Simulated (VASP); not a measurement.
# BePd (P4/mmm) in VASP: further runs, part 2 of 2

VASP 6.6.1. Earlier steps stand in the parts before.

## 4. Single point, r2SCAN (strain -0.040 along x and y, +0.080 along z)

POSCAR reads:

```
BePd
1.0
    2.7004800000      0.0000000000      0.0000000000
    0.0000000000      2.7004800000      0.0000000000
    0.0000000000      0.0000000000      3.0380400000
Be Pd
1 1
Direct
    0.0000000000      0.0000000000      0.0000000000
    0.5000000000      0.5000000000      0.5000000000
```

INCAR.step1 reads:

```
SYSTEM = BePd
PREC = Accurate ; ENCUT = 520
ISMEAR = 0 ; SIGMA = 0.15
LREAL = .FALSE. ; LASPH = .TRUE.
NELM = 80 ; NBANDS = 13
GGA = PE ; ALGO = Normal
EDIFF = 1E-4 ; LWAVE = .TRUE.
LCHARG = .FALSE.
```

INCAR.step2 reads:

```
SYSTEM = BePd
PREC = Accurate ; ENCUT = 520
EDIFF = 1E-6 ; ISMEAR = 0
SIGMA = 0.15 ; LREAL = .FALSE.
LASPH = .TRUE. ; NELM = 80
ALGO = Normal ; ISIF = 2
LWAVE = .FALSE. ; LCHARG = .FALSE.
METAGGA = R2SCAN ; LMIXTAU = .TRUE.
NBANDS = 13 ; ISTART = 1
```

KPOINTS reads:

```
regular mesh
0
G
  16 16 16
  0 0 0
```

The run is started by

```bash
> cat potpaw_PBE.64/Be/POTCAR potpaw_PBE.64/Pd/POTCAR > POTCAR
> cp INCAR.step1 INCAR
> mpirun -np 1 vasp_std > vasp.out
> cp INCAR.step2 INCAR
> mpirun -np 1 vasp_std > vasp.out
```

Wall time 3.8 min (1 thread of Intel Xeon Platinum 8259CL at 2.50GHz (Skylake/Cascade Lake), shared host); peak memory 0.24 GiB.

Results (log left out):

| Item | Value |
| --- | --- |
| Free energy | -28.4224 eV |
| Pressure | 3.0 GPa |
| Band gap on the k mesh | zero (bands 6 and 7 overlap by 6.88 eV) |

Stress tensor (GPa, compression positive):
```
 6.66  0.00  0.00
 0.00  6.66  0.00
 0.00  0.00 -4.20
```

Levels at points of the mesh, in eV from the Fermi level:
```tsv
k point	band 2	band 3	band 4	band 5	band 6	band 7	band 8	band 9	band 10	band 11
(0.00, 0.00, 0.00)	-5.87	-5.66	-2.41	-2.41	-1.90	3.72	7.35	7.35	13.50	15.62
(0.50, 0.00, 0.00)	-5.06	-4.73	-4.44	-3.59	-2.19	0.82	10.31	11.38	12.17	13.20
(0.50, 0.50, 0.00)	-4.35	-3.91	-3.91	-1.26	-1.26	-0.69	7.13	7.29	8.39	15.55
(0.00, 0.00, 0.50)	-5.71	-5.56	-3.43	-3.43	-1.84	-1.11	11.61	11.61	12.63	16.66
(0.50, 0.00, 0.50)	-5.19	-3.27	-2.87	-2.30	-1.70	-1.48	5.68	6.06	10.81	17.89
(0.50, 0.50, 0.50)	-6.46	-6.46	-1.48	-0.66	5.41	6.06	6.28	6.28	6.71	6.71
```

Caveat: the cell differs from its parent crystal (strain -0.040 along x and y, +0.080 along z); the stress differs along the axes, from -4 to 7 GPa; the PAW data sets were made with another functional, which shifts forces and pressure a little.

## 5. Single point, r2SCAN (strain +0.040 along x and y, -0.080 along z)

POSCAR reads:

```
BePd
1.0
    2.9255200000      0.0000000000      0.0000000000
    0.0000000000      2.9255200000      0.0000000000
    0.0000000000      0.0000000000      2.5879600000
Be Pd
1 1
Direct
    0.0000000000      0.0000000000      0.0000000000
    0.5000000000      0.5000000000      0.5000000000
```

INCAR.step1 reads:

```
  ALGO = Normal
  EDIFF = 1E-4
  ENCUT = 520
  GGA = PE
  ISMEAR = 0
  LASPH = T
  LCHARG = F
  LREAL = F
  LWAVE = T
  NBANDS = 13
  NELM = 80
  PREC = Accurate
  SIGMA = 0.15
```

INCAR.step2 reads:

```
  ALGO = Normal
  EDIFF = 1E-6
  ENCUT = 520
  ISIF = 2
  ISMEAR = 0
  ISTART = 1
  LASPH = T
  LCHARG = T
  LELF = T
  LMIXTAU = T
  LREAL = F
  LVHAR = T
  LWAVE = F
  METAGGA = R2SCAN
  NBANDS = 13
  NELM = 80
  PREC = Accurate
  SIGMA = 0.15
```

KPOINTS reads:

```
k-points
0
Gamma
  16 16 16
```

Potentials or basis: VASP PAW PBE potentials, release 64 (Be, Pd).

The run is started by

```bash
> cat potpaw_PBE.64/Be/POTCAR potpaw_PBE.64/Pd/POTCAR > POTCAR
> cp INCAR.step1 INCAR
> mpirun -np 1 vasp_std > vasp.out
> cp INCAR.step2 INCAR
> mpirun -np 1 vasp_std > vasp.out
```

OUTCAR:

```text
EDIFF = 1E-6
   ENCUT = 520
   ISIF = 2
   ISMEAR = 0
   ISTART = 1
   LASPH = T
   LREAL = F
   METAGGA = R2SCAN
   NELM = 80
   PREC = Accurate

 ion  position               nearest neighbor table
   1  0.000  0.000  0.000-   2 2.44   2 2.44   2 2.44   2 2.44   2 2.44   2 2.44   2 2.44   2 2.44

   2  0.500  0.500  0.500-   1 2.44   1 2.44   1 2.44   1 2.44   1 2.44   1 2.44   1 2.44   1 2.44

  LATTYP: Found a simple tetragonal cell.
 ALAT       =     2.9255200000
 C/A-ratio  =     0.8846153846

  Lattice vectors:

 A1 = (   2.9255200000,   0.0000000000,   0.0000000000)
 A2 = (   0.0000000000,   2.9255200000,   0.0000000000)
 A3 = (   0.0000000000,   0.0000000000,   2.5879600000)

Analysis of symmetry for initial positions (statically):
=====================================================================
 Subroutine PRICEL returns:
 Original cell was already a primitive cell.

 Routine SETGRP: Setting up the symmetry group for a
 simple tetragonal supercell.

 Subroutine GETGRP returns: Found 16 space group operations
 (whereof 16 operations were pure point group operations)
 out of a pool of 16 trial point group operations.

[... 176 lines left out ...]
      5       7.7767      2.00000
      6       7.7767      2.00000
      7      14.5260      0.00000
      8      14.5260      0.00000
      9      18.6086      0.00000
     10      24.0104      0.00000
     11      24.2139      0.00000
     12      29.2165      0.00000
     13      31.0570      0.00000
[... 354 lines left out ...]
  band No.  band energies     occupation
      1       2.7033      2.00000
      2       3.8857      2.00000
      3       4.4115      2.00000
      4       5.9938      2.00000
      5       6.8088      2.00000
      6       7.7497      2.00000
      7       9.2634      1.99997
      8      18.3495      0.00000
      9      21.3380      0.00000
     10      22.3592      0.00000
     11      23.8536      0.00000
     12      27.7433      0.00000
     13      29.0492      0.00000

 [... further k-points ...]

------------------------ aborting loop because EDIFF is reached ----------------------------------------

  FORCE on cell =-STRESS in cart. coord.  units (eV):
  Direction    XX          YY          ZZ          XY          YZ          ZX
  --------------------------------------------------------------------------------------
  -------------------------------------------------------------------------------------
  Total       -0.6957217     -0.6957217      3.3043420      0.0000000      0.0000000      0.0000000
  in kB      -50.3248400    -50.3248400    239.0186946      0.0000000      0.0000000      0.0000000
  external PRESSURE =      46.1230049 kB  Pullay stress =       0.0000000 kB

 VOLUME and BASIS-vectors are now :
 -----------------------------------------------------------------------------
  energy-cutoff  :      520.00
  volume of cell :       22.15
      direct lattice vectors                 reciprocal lattice vectors
     2.925520000  0.000000000  0.000000000     0.341819574  0.000000000  0.000000000
     0.000000000  2.925520000  0.000000000     0.000000000  0.341819574  0.000000000
     0.000000000  0.000000000  2.587960000     0.000000000  0.000000000  0.386404736

 POSITION                                       TOTAL-FORCE (eV/Angst)
 -----------------------------------------------------------------------------------
      0.00000      0.00000      0.00000         0.000000      0.000000      0.000000
      1.46276      1.46276      1.29398         0.000000      0.000000      0.000000
 -----------------------------------------------------------------------------------
    total drift:                                0.000000     -0.000000     -0.000000

  FREE ENERGIE OF THE ION-ELECTRON SYSTEM (eV)
  ---------------------------------------------------
  free  energy   TOTEN  =       -28.3302382583 eV

  energy  without entropy=      -28.3229039838  energy(sigma->0) =      -28.32657112
```

OUTCAR.step1:

```text
EDIFF = 1E-4
   ENCUT = 520
   GGA = PE
   ISMEAR = 0
   LASPH = T
[... 607 lines left out ...]
 -----------------------------------------------------------------------------------
      0.00000      0.00000      0.00000         0.000000      0.000000      0.000000
      1.46276      1.46276      1.29398         0.000000      0.000000      0.000000
 -----------------------------------------------------------------------------------
    total drift:                                0.000000     -0.000000     -0.000000

  FREE ENERGIE OF THE ION-ELECTRON SYSTEM (eV)
  ---------------------------------------------------
  free  energy   TOTEN  =       -10.0101928708 eV

  energy  without entropy=      -10.0025479676  energy(sigma->0) =      -10.00637042
```

It took 4.1 min on 1 thread of Intel Xeon Platinum 8259CL at 2.50GHz (Skylake/Cascade Lake), shared host; peak memory 0.24 GiB.

What came out:

| Property | Result |
| --- | --- |
| Free energy | -28.3302 eV |
| Pressure | 4.6 GPa |
| Band gap on the k mesh | zero (bands 6 and 7 overlap by 7.03 eV) |

Stress tensor (GPa, compression positive):
```
-5.03  0.00  0.00
 0.00 -5.03  0.00
 0.00  0.00 23.90
```

Levels at points of the mesh, in eV from the Fermi level:
```csv
k point,band 2,band 3,band 4,band 5,band 6,band 7,band 8,band 9,band 10,band 11
"(0.00, 0.00, 0.00)",-5.91,-5.53,-2.63,-1.93,-1.93,4.82,4.82,8.90,14.31,14.51
"(0.50, 0.00, 0.00)",-5.44,-5.31,-4.23,-2.94,-1.83,-0.43,10.41,11.77,12.79,13.96
"(0.50, 0.50, 0.00)",-5.55,-2.62,-2.62,-2.28,-2.28,-1.58,4.87,5.66,11.85,19.03
"(0.00, 0.00, 0.50)",-4.67,-4.41,-4.41,-3.85,-2.32,1.55,11.04,11.04,11.71,14.80
"(0.50, 0.00, 0.50)",-4.50,-3.91,-3.33,-1.81,-1.04,-0.92,6.91,6.95,9.15,16.29
"(0.50, 0.50, 0.50)",-6.69,-6.24,-1.40,-0.60,5.45,6.16,6.16,6.23,6.51,7.77
```

Caveat: the cell differs from its parent crystal (strain +0.040 along x and y, -0.080 along z); the stress differs along the axes, from -5 to 24 GPa; the PAW data sets were made with another functional, which shifts forces and pressure a little.

## 6. Summary

```tsv
cell	gap on the mesh (eV)	pressure (GPa)
a = 2.588, b = 2.588, c = 2.926 Å, 2 atoms	none	35.8
a = 2.588, b = 2.588, c = 3.038 Å, 2 atoms	none	25.6
a = 2.700, b = 2.700, c = 3.038 Å, 2 atoms	none	3.0
a = 2.926, b = 2.926, c = 2.588 Å, 2 atoms	none	4.6
```

Alike in all rows: task single point; level r2SCAN; potentials or basis VASP PAW PBE potentials, release 64 (Be, Pd); no spin polarisation; k mesh 16 × 16 × 16; cutoff (eV) 520; smearing gaussian 0.15 eV.

Caveats: the PAW data sets were made with another functional, which shifts forces and pressure a little; the stress differs along the axes, from 22 to 43 GPa (at least some runs); the stress differs along the axes, from 9 to 34 GPa (at least some runs); the stress differs along the axes, from -4 to 7 GPa (at least some runs); the stress differs along the axes, from -5 to 24 GPa (at least some runs).

Total energies depend on the potentials used, so only differences within one code and one set of settings carry meaning.
